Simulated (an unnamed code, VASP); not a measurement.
# Ta2Al (P4_2/mnm): VASP beside the unnamed code

Wanted: the spread between two codes on one cell, functional and k mesh. Of the first pair: The structure shown is the start of the unnamed-code relaxation below; VASP solves that cell, so the two are compared at the walk's first step.

Calculated with the unnamed code; plane waves, with VASP 6.6.1 beside it; PBE.

### 1. The structure

It takes space group P4_2/mnm (No. 136, tetragonal). The conventional cell has a = 9.905 Å, b = 9.905 Å, c = 5.195 Å, α = 90.00°, β = 90.00°, γ = 90.00°. Ta has 3 Ta at 2.74 to 2.86 Å and 6 Al at 2.96 to 3.07 Å nearest. Nearest to Ta lie 2 Ta at 2.66 to 2.74 Å and 4 Al at 2.78 to 2.83 Å. Ta has 2 Ta at 2.58 to 2.62 Å and 5 Al at 2.86 to 2.89 Å nearest. Al has 4 Al at 2.68 Å and 8 Ta at 2.86 to 2.96 Å nearest. Al has 2 Al at 2.68 to 2.75 Å and 10 Ta at 2.78 to 3.07 Å nearest. Farther neighbours are not listed.

### 2. The unnamed code: relaxation, PBE

The unnamed code runs on its default PAW (the set named soft_2) files.

The two programs are compared at the cell with which this relaxation starts, whose forces are those of its first step.

input.yaml

```yaml
crystal:
  lattice:
    - [9.9045985, 0.0, 0.0]
    - [0.0, 9.9045985, 0.0]
    - [0.0, 0.0, 5.1954496]
  atoms:
    - { symbol: Ta, position: [0.10201661, 0.89798339, 0.5] }
    - { symbol: Ta, position: [0.89798339, 0.10201661, 0.5] }
    - { symbol: Ta, position: [0.39798339, 0.39798339, 0.0] }
    - { symbol: Ta, position: [0.60201661, 0.60201661, 0.0] }
    - { symbol: Ta, position: [0.37077103, 0.96421372, 0.5] }
    - { symbol: Ta, position: [0.62922897, 0.03578628, 0.5] }
    - { symbol: Ta, position: [0.12922897, 0.46421372, 0.0] }
    - { symbol: Ta, position: [0.87077103, 0.53578628, 0.0] }
    - { symbol: Ta, position: [0.96421372, 0.37077103, 0.5] }
    - { symbol: Ta, position: [0.03578628, 0.62922897, 0.5] }
    - { symbol: Ta, position: [0.46421372, 0.12922897, 0.0] }
    - { symbol: Ta, position: [0.53578628, 0.87077103, 0.0] }
    - { symbol: Ta, position: [0.3185508, 0.6814492, 0.24823262] }
    - { symbol: Ta, position: [0.6814492, 0.3185508, 0.24823262] }
    - { symbol: Ta, position: [0.1814492, 0.1814492, 0.74823262] }
    - { symbol: Ta, position: [0.8185508, 0.8185508, 0.74823262] }
    - { symbol: Ta, position: [0.6814492, 0.3185508, 0.75176738] }
    - { symbol: Ta, position: [0.3185508, 0.6814492, 0.75176738] }
    - { symbol: Ta, position: [0.8185508, 0.8185508, 0.25176738] }
    - { symbol: Ta, position: [0.1814492, 0.1814492, 0.25176738] }
    - { symbol: Al, position: [0.5, 0.5, 0.5] }
    - { symbol: Al, position: [0.0, 0.0, 0.0] }
    - { symbol: Al, position: [0.43361443, 0.23763676, 0.5] }
    - { symbol: Al, position: [0.56638557, 0.76236324, 0.5] }
    - { symbol: Al, position: [0.06638557, 0.73763676, 0.0] }
    - { symbol: Al, position: [0.93361443, 0.26236324, 0.0] }
    - { symbol: Al, position: [0.23763676, 0.43361443, 0.5] }
    - { symbol: Al, position: [0.76236324, 0.56638557, 0.5] }
    - { symbol: Al, position: [0.73763676, 0.06638557, 0.0] }
    - { symbol: Al, position: [0.26236324, 0.93361443, 0.0] }
basis:
  ecutwfc: 420
  xc_grid: 2
hamiltonian:
  xc: pbe
kpoints:
  mp_grid: { grid: [4, 4, 8] }
scf:
  occupations: { method: fermi_dirac, width: 0.05 }
  max_iter: 150
output:
  forces: true
  stress: true
relax:
  f_tol: 0.01
  max_steps: 60
  cell: {}
checkpoint:
  write: "../pbe.run"
  compress: false
  write_wavefunctions: false
  write_every: 100000
```

Run with:

```
> dft run input.yaml --threads 4 --pin off --max-ram 5652MiB --backend cpu --events-out ev --progress --plain --runs-dir out
```

Numbers of over 12 decimals in the logs are rounded to 6 here.

The program printed:

```text
Engine: dft, x86_64-unknown-linux-gnu
Pseudopotentials: kind: paw
Pseudopotential: Ta, paw, valence charge 13, recommended cutoff 420 eV (normal), Ta.paw
Pseudopotential: Al, paw, valence charge 3, recommended cutoff 420 eV (normal), Al.paw
Functional definition: PBE
  parameter kappa = 0.804
  parameter beta = 0.066725
  exchange = pbe_x(kappa = kappa, mu = beta*pi^2/3)
  correlation = pbe_c(beta = beta)
Crystal: 30 atoms, lattice volume = 509.679 Å³
Basis set: ecut = 420 eV, 9925 PW (Γ), exchange–correlation on 144×144×72 points (8 copies of the dense FFT grid, shifted against one another)
Bands: 175, of which v1, the nominal top of the filled ones, is band 145 counted from 1 (144 counted from 0)
Symmetry: 16 space group operations
Space group: P42/mnm (ITA 136), of the structure as read, at distance tolerance 8.0e-5 Å
k-points: 30 of 128
Non-local potential: Ta, projectors of the file, l = 0: 3, l = 1: 2, l = 2: 2, l = 3: 1
Non-local potential: Al, projectors of the file, l = 0: 2, l = 1: 2, l = 2: 1
PAW form: soft (Blöchl's): semilocal exchange-correlation on the pseudo side does not see the compensation charge
PAW one-centre angular grid: Ta, 590 points (default); XC on 64 Gauss nodes
PAW one-centre angular grid: Al, 110 points (default); XC on 64 Gauss nodes
Initial density: superposition of atomic densities (neutral atoms: chi_scale 0, normalization atom), corrected by the library's trained network
Initial wavefunctions: pseudopotential atomic-orbital guess
Functional: x = pbe(κ = 0.804, μ = 0.219515), c = pbe(β = 0.066725)
SCF iter   1: F=—  HF=-204027.685238 eV  |F-HF|=—  |Δ(HF+E_count)|=         —  Δρ=7.36e-3  dr2=1.31e0  ethr=1.77e-3  ⟨swp⟩=6.6  Hψ=21399  notcnv=0  defer=95
preconditioner: auto → Kerker (q_TF=auto, 2.484 Å⁻¹)  [metal: Δε(μ)=0.008 eV  Ē_g=4.570 eV  σ=0.050 eV  W_gap=0.04  n_scr=120 (ndim 8)  ℏωp=18.8 eV  f_vac=0.000  D(μ)=16.73/eV (n_scr^D=120)]
SCF iter   2: F=—  HF=-204027.570958 eV  |F-HF|=—  |Δ(HF+E_count)|=   1.14e-1  Δρ=3.33e-3  dr2=1.32e-1  ethr=4.53e-4  ⟨swp⟩=1.6  Hψ=6112  notcnv=0  defer=251
SCF iter   3: F=—  HF=-204027.551527 eV  |F-HF|=—  |Δ(HF+E_count)|=   1.94e-2  Δρ=1.36e-3  dr2=2.22e-2  ethr=4.54e-5  ⟨swp⟩=2.0  Hψ=5628  notcnv=0  defer=310
SCF iter   4: F=—  HF=-204027.547628 eV  |F-HF|=—  |Δ(HF+E_count)|=   3.90e-3  Δρ=3.14e-4  dr2=9.77e-4  ethr=7.64e-6  ⟨swp⟩=2.0  Hψ=6482  notcnv=0  defer=310
SCF iter   5: F=—  HF=-204027.547467 eV  |F-HF|=—  |Δ(HF+E_count)|=   1.60e-4  Δρ=1.04e-4  dr2=9.77e-5  ethr=3.37e-7  ⟨swp⟩=2.0  Hψ=6877  notcnv=0  defer=310
SCF iter   6: F=—  HF=-204027.548558 eV  |F-HF|=—  |Δ(HF+E_count)|=   1.09e-3  Δρ=2.61e-5  dr2=1.26e-5  ethr=3.37e-8  ⟨swp⟩=2.0  Hψ=6975  notcnv=0  defer=317
SCF iter   7: F=—  HF=-204027.548557 eV  |F-HF|=—  |Δ(HF+E_count)|=   1.27e-6  Δρ=4.57e-6  dr2=2.37e-7  ethr=4.34e-9  ⟨swp⟩=2.0  Hψ=6177  notcnv=0  defer=317
SCF iter   8: F=-204027.548557 eV  HF=-204027.548557 eV  |F-HF|=3.90e-9  |Δ(HF+E_count)|=   3.21e-8  Δρ=8.31e-7  dr2=5.13e-9  ethr=3.45e-11  ⟨swp⟩=4.0  Hψ=16020  notcnv=0
SCF 1 converged in 8 iterations: F = -204027.548557 eV  dr2 = 5.13e-9
  greatest PAW one-centre occupation: 0.999 electrons in one spin orbital (limit 2), on the Ta atom at site 9 (counted from 0), in its partial waves of l = 0
relax step   1: F+E_penalty+E_count = -204027.54855661 eV  Δ(F+E_penalty+E_count) = +0.000e0 eV  max|allowed force component| = 2.971e-2 eV/Å  Δτ_max = 0.0000 Å  P = +2.175 GPa  Ω = 509.679 Å³  (8 SCF iters, dr2 threshold 1.00e-7 eV, accepted)
[...]
relax step   4: F+E_penalty+E_count = -204027.58817907 eV  Δ(F+E_penalty+E_count) = -2.872e-4 eV  max|allowed force component| = 2.045e-2 eV/Å  Δτ_max = 0.0026 Å  P = -0.003 GPa  Ω = 515.911 Å³  energy of the carried Pulay correction = -2.478e-3 eV  (6 SCF iters, dr2 threshold 3.30e-8 eV, accepted)
[...]
relax step   5: F+E_penalty+E_count = -204027.58825510 eV  Δ(F+E_penalty+E_count) = -7.604e-5 eV  max|allowed force component| = 1.463e-3 eV/Å  Δτ_max = 0.0007 Å  P = -0.000 GPa  Ω = 515.896 Å³  energy of the carried Pulay correction = -2.472e-3 eV  (4 SCF iters, dr2 threshold 2.61e-8 eV, accepted)
[...]
relax step   6: F+E_penalty+E_count = -204027.59090043 eV  Δ(F+E_penalty+E_count) = -2.645e-3 eV  max|allowed force component| = 1.459e-3 eV/Å  Δτ_max = 0.0000 Å  P = +0.007 GPa  Ω = 515.896 Å³  stress off target by 8.46e-3 GPa  SCF on the basis re-selected at this cell (its energy is not comparable with the rows above)  (5 SCF iters)
basis re-selected at this cell: Δ(F+E_penalty+E_count) = -2.645e-3 eV, ΔP = +0.007 GPa vs the last step (what re-selecting the basis moved, of the pressure what is left beyond the Pulay correction that the steps carried, after the strain that the cell walked since its last selection, with what the two solves' SCF thresholds leave and, on support functions, any second-order correction that the steps lacked; it is no m [...]
SCF converged after 5 iterations
Free energy (F): -204027.590900 eV
Harris-Foulkes:  -204027.590900 eV  (|F-HF|=1.16e-10)
Internal energy: -204027.448368 eV  (E = F + TS)
E sigma→0 (E₀):  -204027.519634 eV
Entropy (-TS):   -0.142532 eV (-4.751 meV/atom)
Fermi energy:    15.574289 eV
--- Per-component energies (eV) ---
  E_band       = -2614.895724
  E_kinetic    = 7550.317481
  E_local      = -15161.070306  (includes V_loc(G=0)·N_el)
  E_nonlocal   = 395.621419
  E_hartree    = 5637.420811
  E_xc         = -4770.767039
  E_vxc        = -4375.818321  (∫ρ·V_xc dr)
  E_paw        = -172608.614213  (= ΣΔE_a)
  E_vpaw       = -2298.790630  (= ΣTr[D̂ρ^β])
  E_aug_tail   = 0.002933  (compensation charges beyond the density's cutoff)
  E_ewald      = -25070.359454
  E_smearing   = -0.142532  (= −TS)
  E_closure    = 0.000000  (closes the sum)
  Σ components = -204027.590900   (vs F -204027.590900, Δ=0.00e0)
--- Forces (eV/Å), atoms counted from 1 ---
  atom   1  Ta    -0.00032003     0.00032003     0.00000000
  atom   2  Ta     0.00032003    -0.00032003     0.00000000
  atom   3  Ta     0.00032003     0.00032003     0.00000000
  atom   4  Ta    -0.00032003    -0.00032003     0.00000000
  atom   5  Ta     0.00009132     0.00095831     0.00000000
  atom   6  Ta    -0.00009132    -0.00095831     0.00000000
  atom   7  Ta    -0.00009132     0.00095831     0.00000000
  atom   8  Ta     0.00009132    -0.00095831     0.00000000
  atom   9  Ta     0.00095831     0.00009132     0.00000000
  atom  10  Ta    -0.00095831    -0.00009132     0.00000000
  atom  11  Ta     0.00095831    -0.00009132     0.00000000
  atom  12  Ta    -0.00095831     0.00009132     0.00000000
  atom  13  Ta    -0.00046023     0.00046023     0.00025689
  atom  14  Ta     0.00046023    -0.00046023     0.00025689
  atom  15  Ta     0.00046023     0.00046023     0.00025689
  atom  16  Ta    -0.00046023    -0.00046023     0.00025689
  atom  17  Ta     0.00046023    -0.00046023    -0.00025689
  atom  18  Ta    -0.00046023     0.00046023    -0.00025689
  atom  19  Ta    -0.00046023    -0.00046023    -0.00025689
  atom  20  Ta     0.00046023     0.00046023    -0.00025689
  atom  21  Al     0.00000000     0.00000000     0.00000000
  atom  22  Al    -0.00000000    -0.00000000     0.00000000
  atom  23  Al    -0.00145915     0.00009113     0.00000000
  atom  24  Al     0.00145915    -0.00009113     0.00000000
  atom  25  Al     0.00145915     0.00009113     0.00000000
  atom  26  Al    -0.00145915    -0.00009113     0.00000000
  atom  27  Al     0.00009113    -0.00145915     0.00000000
  atom  28  Al    -0.00009113     0.00145915     0.00000000
  atom  29  Al     0.00009113     0.00145915     0.00000000
  atom  30  Al    -0.00009113    -0.00145915     0.00000000
  max |Σ_I F_I| component: 4.55e-18 eV/Å
--- Stress (GPa, compression-positive) ---
        0.008457       0.000000       0.000000
        0.000000       0.008457       0.000000
        0.000000       0.000000       0.004778
  P = ⅓ Tr σ = 0.0072 GPa (0.072 kbar)
--- Relaxed structure (5 steps of the walk, 4 accepted, 1 SCFs on fresh bases) ---
  F+E_penalty+E_count = -204027.59090043 eV   max|allowed force component| = 1.459e-3 eV/Å   (the final SCF, on the basis selected at the relaxed cell)
  cell:  # Å, volume = 515.8957 Å³
    - [9.943186, 0, 0.0]
    - [0, 9.943186, 0.0]
    - [0.0, 0.0, 5.218081]
  atoms:
    - { symbol: Ta, position: [0.102182, 0.897818, 0.5] }
    - { symbol: Ta, position: [0.897818, 0.102182, 0.5] }
    - { symbol: Ta, position: [0.397818, 0.397818, 0] }
    - { symbol: Ta, position: [0.602182, 0.602182, 0] }
    - { symbol: Ta, position: [0.370740, 0.964242, 0.5] }
    - { symbol: Ta, position: [0.629260, 0.035758, 0.5] }
    - { symbol: Ta, position: [0.129260, 0.464242, 0] }
    - { symbol: Ta, position: [0.870740, 0.535758, 0] }
    - { symbol: Ta, position: [0.964242, 0.370740, 0.5] }
    - { symbol: Ta, position: [0.035758, 0.629260, 0.5] }
    - { symbol: Ta, position: [0.464242, 0.129260, 0] }
    - { symbol: Ta, position: [0.535758, 0.870740, 0] }
    - { symbol: Ta, position: [0.318510, 0.681490, 0.248248] }
    - { symbol: Ta, position: [0.681490, 0.318510, 0.248248] }
    - { symbol: Ta, position: [0.181490, 0.181490, 0.748248] }
    - { symbol: Ta, position: [0.818510, 0.818510, 0.748248] }
    - { symbol: Ta, position: [0.681490, 0.318510, 0.751752] }
    - { symbol: Ta, position: [0.318510, 0.681490, 0.751752] }
    - { symbol: Ta, position: [0.818510, 0.818510, 0.251752] }
    - { symbol: Ta, position: [0.181490, 0.181490, 0.251752] }
    - { symbol: Al, position: [0.500000, 0.500000, 0.5] }
    - { symbol: Al, position: [0, 0, 0] }
    - { symbol: Al, position: [0.433570, 0.237298, 0.5] }
    - { symbol: Al, position: [0.566430, 0.762702, 0.5] }
    - { symbol: Al, position: [0.066430, 0.737298, 0] }
    - { symbol: Al, position: [0.933570, 0.262702, 0] }
    - { symbol: Al, position: [0.237298, 0.433570, 0.5] }
    - { symbol: Al, position: [0.762702, 0.566430, 0.5] }
    - { symbol: Al, position: [0.737298, 0.066430, 0] }
    - { symbol: Al, position: [0.262702, 0.933570, 0] }
```

It took 4.2 min on 4 threads of Intel Xeon Platinum 8488C (Sapphire Rapids), shared host; peak memory 3.4 GiB.

Reading the cycles: dr2 is the Hartree energy of the density residual (eV), the measure of convergence; HF is the Harris–Foulkes estimate of the energy, which meets the free energy F at convergence.

[end of part 1 of 3]

[Lines on the potential files, build, host, timing and source positions are cut from VASP's logs without a mark.]

[Logs are printed without paths, hosts, clocks, repeated set-up lines and the standing remarks that a program may print on its own settings, such as how far it seeks lower states.]

[Hosts, paths, dates, database ids (printed as entryN), source tags and the programs' standing remarks are cut or masked in the printed files.]

[VASP runs that did not converge can be left out without a line of their own.]
